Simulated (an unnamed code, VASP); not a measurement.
**BaSi2: VASP beside the unnamed code**

Wanted: the spread between two codes on one cell, functional and k mesh.

Program: the unnamed code. Level of theory: plane waves, with VASP 6.6.1 beside it; single point at PBEsol. Results are calculated unless marked as measured.

## 1. The structure

Symmetry: P-3m1, No. 164, trigonal system. Conventional cell: a = 4.047 Å, b = 4.047 Å, c = 5.330 Å, α = 90.00°, β = 90.00°, γ = 120.00°. Nearest to Ba lie 12 Si at 3.28 to 3.82 Å. Nearest to Si lie 3 Si at 2.45 Å and 6 Ba at 3.28 to 3.82 Å. Farther neighbours are not listed.

## 2. The unnamed code: single point, PBEsol

The unnamed code runs on its default PAW (the set named soft_2) files.

With cell and atoms fixed, the geometry can't cause a difference; cores, projectors, grids and the points listed under the comparison can.

input.yaml

```yaml
crystal:
  lattice:
    - [4.047, 0.0, 0.0]
    - [-2.0235, 3.5048048091, 0.0]
    - [0.0, 0.0, 5.33]
  atoms:
    - { symbol: Ba, position: [0.0, 0.0, 0.0] }
    - { symbol: Si, position: [0.6666666667, 0.3333333333, 0.568] }
    - { symbol: Si, position: [0.3333333333, 0.6666666667, 0.432] }
hamiltonian:
  xc: pbesol
  pseudopotentials: { kind: paw }
kpoints:
  mp_grid: { grid: [6, 6, 4] }
scf:
  occupations: { method: gaussian, width: 0.05 }
  n_extra_bands: 4
output:
  forces: true
  stress: true
  eigenvalues: true
```

On the command line:

```bash
> dft run input.yaml --threads 2 --pin off --max-ram 4608MiB --backend cpu --events-out ev --progress --plain --runs-dir out
```

Numbers of over 12 decimals in the logs are rounded to 6 here.

The log of the run:

```text
scf.n_extra_bands = 4 over 9 filled bands (N_el = 18.0): the run solves 13 bands
Engine: dft, aarch64-unknown-linux-gnu
Pseudopotentials: kind: paw
Pseudopotential: Ba, paw, valence charge 10, recommended cutoff 420 eV (normal), Ba.paw
Pseudopotential: Si, paw, valence charge 4, recommended cutoff 420 eV (normal), Si.paw
Functional definition: PBEsol
  exchange = pbesol_x
  correlation = pbesol_c
Crystal: 3 atoms, lattice volume = 75.600 Å³
Basis set: ecut = 420 eV, 1457 PW (Γ), exchange–correlation on 60×60×72 points (8 copies of the dense FFT grid, shifted against one another)
Bands: 13, of which v1, the nominal top of the filled ones, is band 9 counted from 1 (8 counted from 0)
Symmetry: 12 space group operations
Space group: P-3m1 (ITA 164), of the structure as read, at distance tolerance 4.2e-5 Å
k-points: 24 of 144
Non-local potential: Ba, projectors of the file, l = 0: 3, l = 1: 2, l = 2: 2, l = 3: 2
Non-local potential: Si, projectors of the file, l = 0: 2, l = 1: 2, l = 2: 2
PAW form: soft (Blöchl's): semilocal exchange-correlation on the pseudo side does not see the compensation charge
PAW frozen core: Ba, regenerated for the run's functional, and the local potential with it (the file was generated under x = pbe(κ = 0.804, μ = 0.219515), c = pbe(β = 0.066725))
PAW frozen core: Si, regenerated for the run's functional, and the local potential with it (the file was generated under x = pbe(κ = 0.804, μ = 0.219515), c = pbe(β = 0.066725))
PAW one-centre angular grid: Ba, 194 points (default); XC on 64 Gauss nodes
PAW one-centre angular grid: Si, 110 points (default); XC on 64 Gauss nodes
Initial density: superposition of atomic densities (neutral atoms: chi_scale 0, normalization atom), corrected by the library's trained network
Initial wavefunctions: pseudopotential atomic-orbital guess
Functional: x = pbesol(κ = 0.804, μ = 0.123457), c = pbesol(β = 0.046)
SCF iter   1: F=—  HF=-7106.898354 eV  |F-HF|=—  |Δ(HF+E_count)|=         —  Δρ=3.91e-3  dr2=2.33e-2  ethr=1.77e-3  ⟨swp⟩=7.0  Hψ=2283  notcnv=0
preconditioner: auto → Kerker (q_TF=auto, 2.148 Å⁻¹)  [metal: Δε(μ)=0.047 eV  Ē_g=9.843 eV  σ=0.050 eV  W_gap=0.49  n_scr=20 (ndim 8)  ℏωp=17.1 eV  f_vac=0.000  D(μ)=2.14/eV (n_scr^D=20)]
SCF iter   2: F=—  HF=-7106.893974 eV  |F-HF|=—  |Δ(HF+E_count)|=   4.38e-3  Δρ=2.40e-3  dr2=9.06e-3  ethr=1.30e-4  ⟨swp⟩=1.4  Hψ=515  notcnv=0
SCF iter   3: F=—  HF=-7106.891774 eV  |F-HF|=—  |Δ(HF+E_count)|=   2.20e-3  Δρ=2.93e-4  dr2=4.61e-5  ethr=5.04e-5  ⟨swp⟩=2.1  Hψ=417  notcnv=0
SCF iter   4: F=—  HF=-7106.891763 eV  |F-HF|=—  |Δ(HF+E_count)|=   1.05e-5  Δρ=1.08e-4  dr2=9.32e-6  ethr=2.56e-7  ⟨swp⟩=2.5  Hψ=480  notcnv=0
SCF iter   5: F=—  HF=-7106.891767 eV  |F-HF|=—  |Δ(HF+E_count)|=   3.35e-6  Δρ=1.86e-5  dr2=2.74e-7  ethr=5.18e-8  ⟨swp⟩=2.0  Hψ=411  notcnv=0
SCF iter   6: F=-7106.891767 eV  HF=-7106.891767 eV  |F-HF|=1.79e-9  |Δ(HF+E_count)|=   1.49e-7  Δρ=2.41e-6  dr2=4.47e-9  ethr=5.56e-10  ⟨swp⟩=6.0  Hψ=1746  notcnv=0
SCF 1 converged in 6 iterations: F = -7106.891767 eV  dr2 = 4.47e-9
  greatest PAW one-centre occupation: 0.955 electrons in one spin orbital (limit 2), on the Ba atom at site 0 (counted from 0), in its partial waves of l = 0
SCF converged after 6 iterations
Free energy (F): -7106.891767 eV
Harris-Foulkes:  -7106.891767 eV  (|F-HF|=1.79e-9)
Internal energy: -7106.888923 eV  (E = F + TS)
E sigma→0 (E₀):  -7106.890345 eV
Entropy (-TS):   -0.002844 eV (-0.948 meV/atom)
Fermi energy:    8.619742 eV
--- Per-component energies (eV) ---
  E_band       = -20.148402
  E_kinetic    = 249.071557
  E_local      = -288.416076  (includes V_loc(G=0)·N_el)
  E_nonlocal   = 110.004772
  E_hartree    = 90.391580
  E_xc         = -276.787122
  E_vxc        = -230.085865  (∫ρ·V_xc dr)
  E_paw        = -6137.968255  (= ΣΔE_a)
  E_vpaw       = -41.506457  (= ΣTr[D̂ρ^β])
  E_aug_tail   = 0.000011  (compensation charges beyond the density's cutoff)
  E_ewald      = -853.399945
  E_core_change = 0.214554  (= ΣΔE_core)
  E_smearing   = -0.002844  (= −TS)
  E_closure    = 0.000000  (closes the sum)
  Σ components = -7106.891767   (vs F -7106.891767, Δ=0.00e0)
--- Forces (eV/Å), atoms counted from 1 ---
  atom   1  Ba     0.00000000    -0.00000000     0.00000000
  atom   2  Si    -0.00000000     0.00000000    -0.28007763
  atom   3  Si     0.00000000    -0.00000000     0.28007763
  max |Σ_I F_I| component: 5.55e-17 eV/Å
--- Stress (GPa, compression-positive) ---
       -0.960517       0.000000      -0.000000
        0.000000      -0.960517      -0.000000
       -0.000000       0.000000      -2.197810
  P = ⅓ Tr σ = -1.3729 GPa (-13.729 kbar)
--- Band table (eV; the first three rows and the last of 24) ---
  k-point 0: bands = [... 5 lower, 5.7970, 7.0688, 7.0688, 7.5090, 9.1516, 10.7953, 10.7953, 12.1231]
  k-point 1: bands = [... 5 lower, 4.7753, 7.1718, 7.1718, 8.5109, 9.2810, 10.0992, 10.0992, 11.5012]
  k-point 2: bands = [... 5 lower, 4.0085, 7.2918, 7.2918, 9.2040, 9.6554, 9.6554, 9.9792, 10.6001]
  k-point 23: bands = [... 5 lower, 0.6976, 4.8088, 7.3496, 7.3496, 10.5393, 11.8205, 11.8205, 12.7488]
```

Elapsed: 1.3 s, on 2 threads of Arm Neoverse V2, shared host; peak memory 0.34 GiB; 2 s of CPU time.

Reading the cycles: dr2 is the Hartree energy of the density residual (eV), the measure of convergence; HF is the Harris–Foulkes estimate of the energy, which meets the free energy F at convergence.

The run ends at a pressure of -1.37 GPa, with forces up to 0.28 eV/Å.

## 3. VASP: single point, PBEsol

The same cell, functional, mesh and smearing now go to VASP, with its own data sets and cutoff.

Lines of VASP's logs that name or quote its potential files are left out.

INCAR

```
SYSTEM = BaSi2
PREC = Accurate
ENCUT = 400
EDIFF = 1E-05
NELM = 100
ISMEAR = 0
SIGMA = 0.05
LREAL = .FALSE.
ALGO = Normal
GGA = PS
NBANDS = 15
LORBIT = 11
LWAVE = .FALSE.
LCHARG = .FALSE.
KPAR = 2
```

POSCAR

```
BaSi2
1.0
    4.0470000000      0.0000000000      0.0000000000
   -2.0235000000      3.5048048091      0.0000000000
    0.0000000000      0.0000000000      5.3300000000
Ba Si
1 2
Direct
    0.0000000000      0.0000000000      0.0000000000
    0.6666666667      0.3333333333      0.5680000000
    0.3333333333      0.6666666667      0.4320000000
```

KPOINTS

```
Automatic mesh
0
Gamma
6 6 4
0 0 0
```

The projector-augmented-wave data sets are Ba_sv and Si (PBE family, release 64).

On the command line:

```bash
> mpirun -np 2 vasp_std
```

The log of the run:

```text
[banner, memory and clock lines left out]
running    2 mpi-ranks, on    1 nodes
 distrk:  each k-point on    1 cores,    2 groups
 distr:  one band on    1 cores,    1 groups

 POSCAR found type information on POSCAR BaSi
 POSCAR found :  2 types and       3 ions
|                                                                             |
|               ----> ADVICE to this user running VASP <----                  |
|                                                                             |
|     You enforced a specific xc type in the INCAR file but a different       |
|     [... a line on the potential file left out ...]
|     I HOPE YOU KNOW WHAT YOU ARE DOING!                                     |
|                                                                             |

 LDA part: xc-table for (Slater+PW92), standard interpolation
 POSCAR, INCAR and KPOINTS ok, starting setup
 FFT: planning ... GRIDC
 FFT: planning ... GRID_SOFT
 FFT: planning ... GRID
 WAVECAR not read
 entering main loop
       N       E                     dE             d eps       ncg     rms          rms(c)
DAV:   1     0.608317118958E+02    0.60832E+02   -0.65538E+03   720   0.836E+02
DAV:   2    -0.114129541604E+02   -0.72245E+02   -0.68543E+02   982   0.151E+02
DAV:   3    -0.149517155806E+02   -0.35388E+01   -0.35270E+01   999   0.338E+01
DAV:   4    -0.150180393997E+02   -0.66324E-01   -0.66314E-01   920   0.500E+00
DAV:   5    -0.150205036387E+02   -0.24642E-02   -0.24642E-02  1110   0.689E-01    0.606E+00
DAV:   6    -0.148967439288E+02    0.12376E+00   -0.98538E-02   930   0.159E+00    0.356E+00
DAV:   7    -0.148575835541E+02    0.39160E-01   -0.11322E-01   941   0.177E+00    0.330E-01
DAV:   8    -0.148555523413E+02    0.20312E-02   -0.12370E-02   874   0.593E-01    0.117E-01
DAV:   9    -0.148555559526E+02   -0.36113E-05   -0.28431E-04   980   0.111E-01    0.634E-02
DAV:  10    -0.148555633197E+02   -0.73670E-05   -0.14666E-05   799   0.233E-02
   1 F= -.14855563E+02 E0= -.14854579E+02  d E =-.196861E-02
```

From OUTCAR (step 3):

```text
ion  position               nearest neighbor table
   1  0.000  0.000  0.000-   2 3.28   3 3.28   3 3.28   2 3.28   2 3.28   3 3.28   2 3.82   3 3.82
                             3 3.82   2 3.82   2 3.82   3 3.82
   2  0.667  0.333  0.568-   3 2.45   3 2.45   3 2.45   1 3.28   1 3.28   1 3.28   1 3.82   1 3.82
                             1 3.82
   3  0.333  0.667  0.432-   2 2.45   2 2.45   2 2.45   1 3.28   1 3.28   1 3.28   1 3.82   1 3.82
                             1 3.82

  LATTYP: Found a hexagonal cell.
 ALAT       =     4.0470000000
 C/A-ratio  =     1.3170249568

 Subroutine GETGRP returns: Found 12 space group operations
 (whereof 12 operations were pure point group operations)

The static configuration has the point symmetry D_3d.

 Found     24 irreducible k-points:

   k-points           NKPTS =     24   k-points in BZ     NKDIM =     24   number of bands    NBANDS=     15

   dimension x,y,z NGX =    28 NGY =   28 NGZ =   36
   dimension x,y,z NGXF=    56 NGYF=   56 NGZF=   72

   ENCUT  =  400.0 eV  29.40 Ry    5.42 a.u.   6.60  6.60  8.69*2*pi/ulx,y,z

   NELECT =      18.0000    total number of electrons

 k-points in reciprocal lattice and weights: Automatic mesh
   0.00000000  0.00000000  0.00000000       0.007
   0.16666667 -0.00000000  0.00000000       0.042
   0.33333333  0.00000000  0.00000000       0.042
   0.50000000 -0.00000000  0.00000000       0.021
   0.16666667  0.16666667  0.00000000       0.042
   0.33333333  0.16666667  0.00000000       0.083
   0.33333333  0.33333333  0.00000000       0.014
   0.00000000  0.00000000  0.25000000       0.014
   0.16666667 -0.00000000  0.25000000       0.042
[...]
0.33333333  0.16666667  0.50000000       0.083
   0.33333333  0.33333333  0.50000000       0.014

 average (electrostatic) potential at core
       1 -34.6076       2 -84.1975       3 -84.1975

 E-fermi :   4.9711

 k-point     1 :       0.0000    0.0000    0.0000
  band No.  band energies     occupation
    ...
      5      -5.8125      2.00000
      6       2.1170      2.00000
      7       3.3860      2.00000
      8       3.3860      2.00000
      9       3.7985      2.00000
     10       5.5165      0.00000
     11       7.2348      0.00000
     12       7.2348      0.00000
     13       8.4107      0.00000
     14       8.4107      0.00000
    ...

 k-point     2 :       0.1667   -0.0000    0.0000
  band No.  band energies     occupation
    ...
      5      -5.4172      2.00000
      6       1.1126      2.00000
      7       2.5634      2.00000
      8       3.0897      2.00000
      9       4.3068      2.00000
     10       5.9767      0.00000
     11       7.4462      0.00000
     12       7.5109      0.00000
     13       7.7639      0.00000
     14       7.9723      0.00000
    ...

 k-point     3 :       0.3333    0.0000    0.0000
  band No.  band energies     occupation
    ...
      5      -4.4575      2.00000
      6      -0.9299      2.00000
      7       2.0663      2.00000
      8       2.6206      2.00000
      9       4.4547      2.00000
     10       5.5093      0.00000
     11       6.4974      0.00000
     12       7.3288      0.00000
     13       7.8867      0.00000
     14       9.7700      0.00000
    ...

  Total       -0.1944135     -0.1944135     -0.8296433     -0.0000000      0.0000000     -0.0000000
  in kB       -4.1201464     -4.1201464    -17.5823827     -0.0000000      0.0000000     -0.0000000
  external PRESSURE =      -8.6075585 kB  Pullay stress =       0.0000000 kB

  energy-cutoff  :      400.00
  volume of cell :       75.60
      direct lattice vectors                 reciprocal lattice vectors
     4.047000000  0.000000000  0.000000000     0.247096615  0.142661297  0.000000000
    -2.023500000  3.504804809  0.000000000     0.000000000  0.285322594  0.000000000
     0.000000000  0.000000000  5.330000000     0.000000000  0.000000000  0.187617261

 POSITION                                       TOTAL-FORCE (eV/Angst)
 -----------------------------------------------------------------------------------
      0.00000      0.00000      0.00000         0.000000      0.000000      0.000000
      2.02350      1.16827      3.02744         0.000000     -0.000000     -0.352914
     -0.00000      2.33654      2.30256        -0.000000      0.000000      0.352914
 -----------------------------------------------------------------------------------
    total drift:                               -0.000000      0.000000     -0.000000

  FREE ENERGIE OF THE ION-ELECTRON SYSTEM (eV)
  ---------------------------------------------------
  free  energy   TOTEN  =       -14.8555633197 eV

  energy  without entropy=      -14.8535947146  energy(sigma->0) =      -14.85457902

 total charge
# of ion       s       p       d       tot
------------------------------------------
    1        2.019   5.556   0.445   8.019
    2        0.778   0.853   0.000   1.631
    3        0.778   0.853   0.000   1.631
--------------------------------------------------
tot          3.574   7.263   0.445  11.282

[... 3 further parts left out ...]
```

The run ends at a pressure of -0.86 GPa, with forces up to 0.35 eV/Å.

## 4. Comparison

Known differences besides the potentials themselves: the cutoff is 420 eV in the unnamed code and 400 eV in VASP; the unnamed code makes its cores anew for this functional, VASP keeps those of its PBE data sets; VASP leaves aspherical gradient terms in its spheres out (LASPH is not set), the unnamed code keeps them. Total energies have different zeros and are not compared.

The two programs side by side:

| quantity | unnamed code | VASP | difference |
| --- | --- | --- | --- |
| pressure (GPa) | -1.37 | -0.86 | -0.51 |

Forces (eV/Å; atoms numbered as in POSCAR):

| atom | unnamed code x, y, z | VASP x, y, z |
| --- | --- | --- |
| Ba1 | 0.000, 0.000, 0.000 | 0.000, 0.000, 0.000 |
| Si2 | 0.000, 0.000, -0.280 | 0.000, 0.000, -0.353 |
| Si3 | 0.000, 0.000, 0.280 | 0.000, 0.000, 0.353 |

The forces differ by 34 meV/Å r.m.s., which is 20.6 % of the r.m.s. force of 0.17 eV/Å (both taken over all components).

## 5. Further runs

Further runs change the set-up of one program: the unnamed code's method, potentials or start, or VASP's data sets, cutoff or form of LDA. The table gives the unnamed code less VASP for each quantity, since a change that brings one quantity closer may part another.

| run | r.m.s. force difference (meV/Å) | pressure (GPa) |
| --- | --- | --- |
| as above | 34 | -0.51 |
| cores kept as stored | 34 | -0.47 |
| unnamed code's larger PAW set | 38 | -0.51 |
| norm-conserving potentials (cutoff 770 eV) | 34 | -0.58 |

Wall times of the further runs, in the table's order: the unnamed code 0.8 s, the unnamed code 1.1 s and the unnamed code 2.5 s, on 2 threads of Arm Neoverse V2, shared host.

## 6. Outcome

| Item | Value |
| --- | --- |
| r.m.s. force difference (single point, PBEsol) | 34 meV/Å |
| difference in pressure (single point, PBEsol) | -0.51 GPa |

What this shows: The r.m.s. force difference is 34 meV/Å (single point, PBEsol), beyond the 12 meV/Å picked in this series as the mark of a large difference. For single point, PBEsol, no further run moves any of the tabulated differences by more than a quarter of its size. Such differences can come from data sets, numerical settings and the points named under the comparisons, not from the functional's error against experiment.

[Lines on the potential files, build, host, timing and source positions are cut from VASP's logs without a mark.]

[Logs are printed without paths, hosts, clocks, repeated set-up lines and the standing remarks that a program may print on its own settings, such as how far it seeks lower states.]

[Hosts, paths, dates, database ids (printed as entryN), source tags and the programs' standing remarks are cut or masked in the printed files.]
